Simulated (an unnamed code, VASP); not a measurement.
# ZnS: VASP beside the unnamed code

Aim: how closely do two programs agree when they are given the same cell, functional and k mesh? The cell is taken from a series of runs on this material, whose earlier steps may have relaxed, scaled, displaced or heated it; both programs get it as it stands.

Program: the unnamed code. Level of theory: plane waves, with VASP 6.6.1 beside it; PBE and LDA. Results are calculated unless marked as measured.

**1. The structure**

Symmetry: F-43m, No. 216, cubic system. The conventional cell has a = 5.349 Å, b = 5.349 Å, c = 5.349 Å, α = 90.00°, β = 90.00°, γ = 90.00°. Zn has 4 S at 2.32 Å nearest. Nearest to S lie 4 Zn at 2.32 Å. Farther neighbours and most contacts between anions are not listed.

As a file:

```cif
data_structure
_symmetry_space_group_name_H-M 'P 1'
_symmetry_Int_Tables_number 1
_cell_length_a 3.7826
_cell_length_b 3.7826
_cell_length_c 3.7826
_cell_angle_alpha 60.000
_cell_angle_beta 60.000
_cell_angle_gamma 60.000
_cell_volume 38.27
loop_
_atom_site_label
_atom_site_type_symbol
_atom_site_fract_x
_atom_site_fract_y
_atom_site_fract_z
_atom_site_occupancy
Zn1 Zn 0.75000 0.75000 0.75000 1
S2 S 0.00000 0.00000 0.00000 1
```

**2. VASP: single point, PBE, pair 1**

A single point takes one fixed geometry, so differences don't come from the geometry; what else differs is listed under the comparison.

Lines of VASP's logs that name or quote its potential files are left out.

File INCAR:

```
SYSTEM = ZnS
PREC = Accurate
ENCUT = 400
EDIFF = 1E-06
NELM = 120
ISMEAR = 0
SIGMA = 0.01
LREAL = .FALSE.
ALGO = Normal
GGA = PE
NBANDS = 15
LORBIT = 11
LWAVE = .FALSE.
LCHARG = .FALSE.
ISIF = 2
LASPH = .TRUE.
GGA_COMPAT = .FALSE.
EFERMI = MIDGAP
```

File POSCAR:

```
ZnS
1.0
    0.0000000000      2.6747052046      2.6747052046
    2.6747052046      0.0000000000      2.6747052046
    2.6747052046      2.6747052046      0.0000000000
Zn S
1 1
Direct
    0.7500000000      0.7500000000      0.7500000000
    0.0000000000      0.0000000000      0.0000000000
```

File KPOINTS:

```
Automatic mesh
0
Gamma
7 7 7
0 0 0
```

PAW data sets: Zn and S (PBE family, release 64).

Started as:

```sh
$ mpirun -np 1 vasp_std
```

Numbers of over 12 decimals in the logs are rounded to 6 here.

Log:

```text
[banner, memory and clock lines left out]
running    1 mpi-ranks, on    1 nodes
 distrk:  each k-point on    1 cores,    1 groups
 distr:  one band on    1 cores,    1 groups

 POSCAR found type information on POSCAR ZnS
 POSCAR found :  2 types and       2 ions
 LDA part: xc-table for (Slater+PW92), standard interpolation
 POSCAR, INCAR and KPOINTS ok, starting setup
 FFT: planning ... GRIDC
 FFT: planning ... GRID_SOFT
 FFT: planning ... GRID
 WAVECAR not read
 entering main loop
       N       E                     dE             d eps       ncg     rms          rms(c)
DAV:   1     0.741779651312E+02    0.74178E+02   -0.74215E+03   600   0.120E+03
DAV:   2    -0.261132426451E+01   -0.76789E+02   -0.72725E+02   684   0.239E+02
DAV:   3    -0.720752939759E+01   -0.45962E+01   -0.45788E+01   789   0.586E+01
DAV:   4    -0.725163027626E+01   -0.44101E-01   -0.44095E-01   684   0.603E+00
DAV:   5    -0.725213129433E+01   -0.50102E-03   -0.50101E-03   768   0.612E-01    0.727E+00
DAV:   6    -0.684392810514E+01    0.40820E+00   -0.79059E-01   904   0.324E+01    0.563E+00
DAV:   7    -0.682293851540E+01    0.20990E-01   -0.27688E-01   677   0.500E+00    0.286E+00
DAV:   8    -0.682227620363E+01    0.66231E-03   -0.56946E-03   716   0.990E-01    0.772E-01
DAV:   9    -0.682248854620E+01   -0.21234E-03   -0.13727E-03   698   0.302E-01    0.891E-02
DAV:  10    -0.682264953385E+01   -0.16099E-03   -0.21722E-04   692   0.115E-01    0.322E-02
DAV:  11    -0.682264600112E+01    0.35327E-05   -0.28981E-05   726   0.465E-02    0.699E-03
DAV:  12    -0.682264648106E+01   -0.47995E-06   -0.27421E-06   677   0.145E-02
   1 F= -.68226465E+01 E0= -.68226465E+01  d E =0.000000E+00
```

Parts of OUTCAR (step 2):

```text
ion  position               nearest neighbor table
   1  0.750  0.750  0.750-   2 2.32   2 2.32   2 2.32   2 2.32
   2  0.000  0.000  0.000-   1 2.32   1 2.32   1 2.32   1 2.32

  LATTYP: Found a face centered cubic cell.
 ALAT       =     5.3494104092

 Subroutine GETGRP returns: Found 24 space group operations
 (whereof 24 operations were pure point group operations)

The static configuration has the point symmetry T_d .

 Found     20 irreducible k-points:

   k-points           NKPTS =     20   k-points in BZ     NKDIM =     20   number of bands    NBANDS=     15

   dimension x,y,z NGX =    28 NGY =   28 NGZ =   28
   dimension x,y,z NGXF=    56 NGYF=   56 NGZF=   56

   ENCUT  =  400.0 eV  29.40 Ry    5.42 a.u.   6.17  6.17  6.17*2*pi/ulx,y,z

   NELECT =      18.0000    total number of electrons

 k-points in reciprocal lattice and weights: Automatic mesh
   0.00000000  0.00000000  0.00000000       0.003
   0.14285714  0.00000000  0.00000000       0.023
   0.28571429  0.00000000  0.00000000       0.023
   0.42857143  0.00000000  0.00000000       0.023
   0.14285714  0.14285714  0.00000000       0.017
   0.28571429  0.14285714  0.00000000       0.070
   0.42857143  0.14285714  0.00000000       0.070
  -0.42857143  0.14285714  0.00000000       0.070
  -0.28571429  0.14285714  0.00000000       0.070
[...]
-0.42857143  0.42857143  0.14285714       0.070
  -0.28571429  0.42857143  0.14285714       0.070

 average (electrostatic) potential at core
       1 -36.0417       2 -88.3570

 E-fermi :   3.5214

 k-point     1 :       0.0000    0.0000    0.0000
  band No.  band energies     occupation
    ...
      5      -3.5307      2.00000
      6      -3.5307      2.00000
      7       2.3978      2.00000
      8       2.3978      2.00000
      9       2.3978      2.00000
     10       4.6450      0.00000
     11       8.7695      0.00000
     12       8.7695      0.00000
     13       8.7695      0.00000
     14      14.1947      0.00000
    ...

 k-point     2 :       0.1429    0.0000    0.0000
  band No.  band energies     occupation
    ...
      5      -3.5326      2.00000
      6      -3.5326      2.00000
      7       1.0157      2.00000
      8       2.1995      2.00000
      9       2.1995      2.00000
     10       5.5919      0.00000
     11       8.7256      0.00000
     12       9.0992      0.00000
     13       9.0992      0.00000
     14      13.4934      0.00000
    ...

 k-point     3 :       0.2857    0.0000    0.0000
  band No.  band energies     occupation
    ...
      5      -3.5249      2.00000
      6      -3.5249      2.00000
      7      -0.9927      2.00000
      8       1.8062      2.00000
      9       1.8062      2.00000
     10       5.9547      0.00000
     11       9.4453      0.00000
     12       9.4453      0.00000
     13       9.8039      0.00000
     14      13.5907      0.00000
    ...

  Total        0.9622481      0.9622481      0.9622481     -0.0000000      0.0000000     -0.0000000
  in kB       40.2846777     40.2846777     40.2846777     -0.0000000      0.0000000     -0.0000000
  external PRESSURE =      40.2846777 kB  Pullay stress =       0.0000000 kB

  energy-cutoff  :      400.00
  volume of cell :       38.27
      direct lattice vectors                 reciprocal lattice vectors
     0.000000000  2.674705205  2.674705205    -0.186936489  0.186936489  0.186936489
     2.674705205  0.000000000  2.674705205     0.186936489 -0.186936489  0.186936489
     2.674705205  2.674705205  0.000000000     0.186936489  0.186936489 -0.186936489

 POSITION                                       TOTAL-FORCE (eV/Angst)
 -----------------------------------------------------------------------------------
      4.01206      4.01206      4.01206         0.000000      0.000000      0.000000
      0.00000      0.00000      0.00000        -0.000000     -0.000000     -0.000000
 -----------------------------------------------------------------------------------
    total drift:                                0.000001      0.000001      0.000001

  FREE ENERGIE OF THE ION-ELECTRON SYSTEM (eV)
  ---------------------------------------------------
  free  energy   TOTEN  =        -6.8226464811 eV

  energy  without entropy=       -6.8226464811  energy(sigma->0) =       -6.82264648

 total charge
# of ion       s       p       d       tot
------------------------------------------
    1        0.528   0.503   9.802  10.834
    2        1.314   2.452   0.000   3.766
--------------------------------------------------
tot          1.842   2.955   9.802  14.599

[... 3 further parts left out ...]
```

The run ends at a pressure of 4.03 GPa.

**3. The unnamed code: single point, PBE, pair 1**

The unnamed code runs on its default PAW (the set named soft_2) files.

The same cell, functional and mesh now go to the unnamed code, which takes its cutoff from its data sets.

File input.yaml:

```yaml
crystal:
  lattice:
    - [0.0, 2.6747052046, 2.6747052046]
    - [2.6747052046, 0.0, 2.6747052046]
    - [2.6747052046, 2.6747052046, 0.0]
  atoms:
    - { symbol: Zn, position: [0.75, 0.75, 0.75] }
    - { symbol: S, position: [0.0, 0.0, 0.0] }
kpoints:
  mp_grid: { grid: [7, 7, 7] }
scf:
  occupations: { method: fixed }
hamiltonian:
  xc: pbe
  pseudopotentials: { kind: paw }
output:
  optics:
    e_range: [0, 20]
    de: 0.05
    sigma: 0.1
    nscf_kmesh: { grid: [8, 8, 8] }
    bands: { spectra_wanted_up_to: 20 }
```

Started as:

```sh
$ dft run input.yaml --threads 4 --pin off --max-ram 8192MiB --backend cpu --events-out ev --progress --plain --runs-dir out
```

Log:

```text
Engine: dft, aarch64-unknown-linux-gnu
Pseudopotentials: kind: paw
Pseudopotential: Zn, paw, valence charge 12, recommended cutoff 420 eV (normal), Zn.paw
Pseudopotential: S, paw, valence charge 6, recommended cutoff 420 eV (normal), S.paw
Functional definition: PBE
  parameter kappa = 0.804
  parameter beta = 0.066725
  exchange = pbe_x(kappa = kappa, mu = beta*pi^2/3)
  correlation = pbe_c(beta = beta)
Crystal: 2 atoms, lattice volume = 38.270 Å³
Basis set: ecut = 420 eV, 725 PW (Γ)
Bands: 13, of which v1, the nominal top of the filled ones, is band 9 counted from 1 (8 counted from 0)
Symmetry: 24 space group operations
Space group: F-43m (ITA 216), of the structure as read, at distance tolerance 3.4e-5 Å
k-points: 20 of 343 (time reversal used)
Non-local potential: Zn, projectors of the file, l = 0: 2, l = 1: 2, l = 2: 3, l = 3: 1
Non-local potential: S, projectors of the file, l = 0: 2, l = 1: 2, l = 2: 2
PAW form: soft (Blöchl's): semilocal exchange-correlation on the pseudo side does not see the compensation charge
PAW one-centre angular grid: Zn, 590 points (default); XC on 64 Gauss nodes
PAW one-centre angular grid: S, 110 points (default); XC on 64 Gauss nodes
Initial density: superposition of atomic densities (neutral atoms: chi_scale 0, normalization atom), corrected by the library's trained network
Initial wavefunctions: pseudopotential atomic-orbital guess
Functional: x = pbe(κ = 0.804, μ = 0.219515), c = pbe(β = 0.066725)
SCF iter   1: F=—  HF=-4222.708490 eV  |F-HF|=—  |Δ(HF+E_count)|=         —  Δρ=5.57e-4  dr2=1.36e-4  ethr=1.77e-3  ⟨swp⟩=4.9  Hψ=1407  notcnv=0  defer=35
preconditioner: auto → none  [insulator: Δε(μ)=2.235 eV  Ē_g=12.349 eV  n_scr=14 (ndim 8)  ℏωp=25.5 eV  f_vac=0.021  ε∞_Penn≈5.3]
SCF iter   2: F=—  HF=-4222.708450 eV  |F-HF|=—  |Δ(HF+E_count)|=   4.03e-5  Δρ=5.08e-4  dr2=4.69e-5  ethr=7.57e-7  ⟨swp⟩=2.2  Hψ=651  notcnv=0  defer=37
SCF iter   3: F=—  HF=-4222.708477 eV  |F-HF|=—  |Δ(HF+E_count)|=   2.70e-5  Δρ=1.58e-4  dr2=6.67e-6  ethr=2.61e-7  ⟨swp⟩=2.0  Hψ=423  notcnv=0  defer=34
SCF iter   4: F=—  HF=-4222.708483 eV  |F-HF|=—  |Δ(HF+E_count)|=   6.73e-6  Δρ=5.81e-5  dr2=8.49e-7  ethr=3.70e-8  ⟨swp⟩=2.0  Hψ=420  notcnv=0
SCF iter   5: F=—  HF=-4222.708487 eV  |F-HF|=—  |Δ(HF+E_count)|=   3.76e-6  Δρ=3.29e-5  dr2=3.22e-7  ethr=4.71e-9  ⟨swp⟩=2.0  Hψ=440  notcnv=0
SCF iter   6: F=—  HF=-4222.708488 eV  |F-HF|=—  |Δ(HF+E_count)|=   4.46e-7  Δρ=3.61e-6  dr2=2.62e-9  ethr=1.79e-9  ⟨swp⟩=3.0  Hψ=436  notcnv=0
SCF iter   7: F=—  HF=-4222.708488 eV  |F-HF|=—  |Δ(HF+E_count)|=   1.10e-8  Δρ=3.58e-7  dr2=3.50e-11  ethr=1.46e-11  ⟨swp⟩=2.0  Hψ=440  notcnv=0
SCF iter   8: F=-4222.708488 eV  HF=-4222.708488 eV  |F-HF|=9.09e-13  |Δ(HF+E_count)|=  9.09e-12  Δρ=7.23e-8  dr2=1.53e-12  ethr=1.00e-12  ⟨swp⟩=4.2  Hψ=948  notcnv=0
SCF 1 converged in 8 iterations: F = -4222.708488 eV  dr2 = 1.53e-12
  greatest PAW one-centre occupation: 0.983 electrons in one spin orbital (limit 2), on the Zn atom at site 0 (counted from 0), in its partial waves of l = 2
NSCF: frozen V_eff on 29 k-points
output.optics: what the bands over the 29 summed would add to eps1, eps2 and the energy-loss function is held between a lower and an upper bound (8 Lanczos steps). eps1, eps2 and their loss function (loss_summed_bands) are given on every row as the summed bands alone make them. Along an axis, on a row where the two bounds hold the loss function to about 1 % of the greater of itself and 0.5 % of |1/eps|, its cell (loss_completed) is given, with the completed eps1 and eps2 that it is formed of (a cell that is left empty reads nan in the table and null in the record). The two bounds hold it so along every axis on all 401 rows up to 20.000 eV. [rest of the remark cut]
SCF converged after 8 iterations
Free energy (F): -4222.708488 eV
Harris-Foulkes:  -4222.708488 eV  (|F-HF|=9.09e-13)
Internal energy: -4222.708488 eV  (E = F + TS)
E sigma→0 (E₀):  -4222.708488 eV
Fermi energy:    6.190940 eV
--- Per-component energies (eV) ---
  E_band       = 10.444485
  E_kinetic    = 239.195164
  E_local      = -2020.939766  (includes V_loc(G=0)·N_el)
  E_nonlocal   = 642.457129
  E_hartree    = 845.772145
  E_xc         = -234.890067
  E_vxc        = -140.207317  (∫ρ·V_xc dr)
  E_paw        = -2428.132964  (= ΣΔE_a)
  E_vpaw       = -401.604636  (= ΣTr[D̂ρ^β])
  E_aug_tail   = -0.000367  (compensation charges beyond the density's cutoff)
  E_ewald      = -1266.169762
  E_smearing   = -0.000000  (= −TS)
  E_closure    = 0.000000  (closes the sum)
  Σ components = -4222.708488   (vs F -4222.708488, Δ=0.00e0)
--- Band table (eV; the first three rows and the last of 20) ---
  k-point 0: bands = [... 5 lower, 0.2677, 6.1909, 6.1909, 6.1909, 8.4330, 12.5348, 12.5348, 12.5348]
  k-point 1: bands = [... 5 lower, 0.2656, 4.8104, 5.9926, 5.9926, 9.3792, 12.4917, 12.8621, 12.8621]
  k-point 2: bands = [... 5 lower, 0.2731, 2.8025, 5.5990, 5.5990, 9.7418, 13.2062, 13.2062, 13.5705]
  k-point 19: bands = [... 5 lower, 0.6559, 1.4478, 3.0040, 3.9257, 11.2896, 12.4789, 14.1876, 15.1201]
```

Wall time 4 s (4 threads of Arm Neoverse V2, shared host); peak memory 0.51 GiB.

**4. Differences**

Known differences besides the potentials themselves: fixed occupations in the unnamed code, narrow Gaussian smearing in VASP; the cutoff is 420 eV in the unnamed code and 400 eV in VASP. Total energies have different zeros and are not compared.

The two programs side by side:

| quantity | unnamed code | VASP | difference |
| --- | --- | --- | --- |
| gap on the k mesh (eV) | 2.242 | 2.247 | -0.005 |

A gap on the mesh is an upper bound, since the band edges may lie between its points.

**5. The unnamed code: single point, LDA**

With cell and atoms fixed, the geometry can't cause a difference; cores, projectors, grids and the points listed under the comparison can. The cell compared in this pair holds 39.45 Å³, against 38.27 Å³ for the pair before.

The cell is taken from a series of runs on this material, whose earlier steps may have relaxed, scaled, displaced or heated it; both programs get it as it stands.

input.yaml, the sections that differ from step 3:

```yaml
crystal:
  lattice:
    - [0.0, 2.702, 2.702]
    - [2.702, 0.0, 2.702]
    - [2.702, 2.702, 0.0]
  atoms:
    - { symbol: Zn, position: [0.75, 0.75, 0.75] }
    - { symbol: S, position: [0.0, 0.0, 0.0] }
hamiltonian:
  xc: lda
  pseudopotentials: { kind: paw }
# kpoints, scf, output: as in step 3
```

Log:

```text
[...]
Crystal: 2 atoms, lattice volume = 39.454 Å³
Basis set: ecut = 420 eV, 749 PW (Γ)
Bands: 13, of which v1, the nominal top of the filled ones, is band 9 counted from 1 (8 counted from 0)
Symmetry: 24 space group operations
[...]
k-points: 20 of 343 (time reversal used)
[...]
Fermi energy:    5.507422 eV
[...]
--- Band table (eV; the first three rows and the last of 20) ---
  k-point 0: bands = [... 5 lower, -0.4952, 5.5074, 5.5074, 5.5074, 7.3649, 11.7274, 11.7274, 11.7274]
  k-point 1: bands = [... 5 lower, -0.4971, 4.0945, 5.3161, 5.3161, 8.3607, 11.6311, 12.0450, 12.0450]
  k-point 2: bands = [... 5 lower, -0.4902, 2.1210, 4.9371, 4.9371, 8.7651, 12.3874, 12.3874, 12.5939]
  k-point 19: bands = [... 5 lower, -0.1210, 0.8228, 2.4002, 3.3101, 10.4252, 11.5575, 13.2694, 14.2121]
[key lines of the parts left out:]
SCF converged after 8 iterations
Free energy (F): -4117.403694 eV
```

It took 4.1 s on 4 threads of Arm Neoverse V2, shared host; peak memory 0.51 GiB.

**6. VASP: single point, LDA**

The same cell, functional (in two slightly different forms) and mesh now go to VASP, with its own data sets.

INCAR, as its differences from that of step 2:

```diff
@@ -9,3 +9,3 @@
 ALGO = Normal
-GGA = PE
+GGA = PW92
 NBANDS = 15
```

File POSCAR:

```
ZnS
1.0
    0.0000000000      2.7020000000      2.7020000000
    2.7020000000      0.0000000000      2.7020000000
    2.7020000000      2.7020000000      0.0000000000
Zn S
1 1
Direct
    0.7500000000      0.7500000000      0.7500000000
    0.0000000000      0.0000000000      0.0000000000
```

KPOINTS is that of step 2.

The projector-augmented-wave data sets are Zn and S (LDA family, release 64).

Started as:

```sh
$ mpirun -np 1 vasp_std
```

Log:

```text
[banner, memory and clock lines left out]
running    1 mpi-ranks, on    1 nodes
[...]
|                                                                             |
|               ----> ADVICE to this user running VASP <----                  |
|                                                                             |
|     You enforced a specific xc type in the INCAR file but a different       |
|     [... a line on the potential file left out ...]
|     I HOPE YOU KNOW WHAT YOU ARE DOING!                                     |
|                                                                             |

 LDA part: xc-table for (Slater(with rela. corr.)+PW92), standard interpolation
 POSCAR, INCAR and KPOINTS ok, starting setup
[...]
entering main loop
       N       E                     dE             d eps       ncg     rms          rms(c)
DAV:   1     0.704922111538E+02    0.70492E+02   -0.73725E+03   600   0.118E+03
DAV:   2    -0.398436370498E+01   -0.74477E+02   -0.70571E+02   684   0.234E+02
DAV:   3    -0.855593748524E+01   -0.45716E+01   -0.45470E+01   719   0.582E+01
DAV:   4    -0.859999059789E+01   -0.44053E-01   -0.44044E-01   719   0.594E+00
[...]
DAV:  10    -0.817223469846E+01   -0.14271E-04   -0.58963E-05   733   0.594E-02    0.147E-02
DAV:  11    -0.817223366366E+01    0.10348E-05   -0.27540E-06   706   0.204E-02    0.351E-03
DAV:  12    -0.817223379988E+01   -0.13622E-06   -0.11730E-06   404   0.800E-03
   1 F= -.81722338E+01 E0= -.81722338E+01  d E =0.000000E+00
```

(Continued in part 2 of 2.)

[Lines on the potential files, build, host, timing and source positions are cut from VASP's logs without a mark.]

[Logs are printed without paths, hosts, clocks, repeated set-up lines and the standing remarks that a program may print on its own settings, such as how far it seeks lower states.]

[Hosts, paths, dates, database ids (printed as entryN), source tags and the programs' standing remarks are cut or masked in the printed files.]

[VASP runs that did not converge can be left out without a line of their own.]
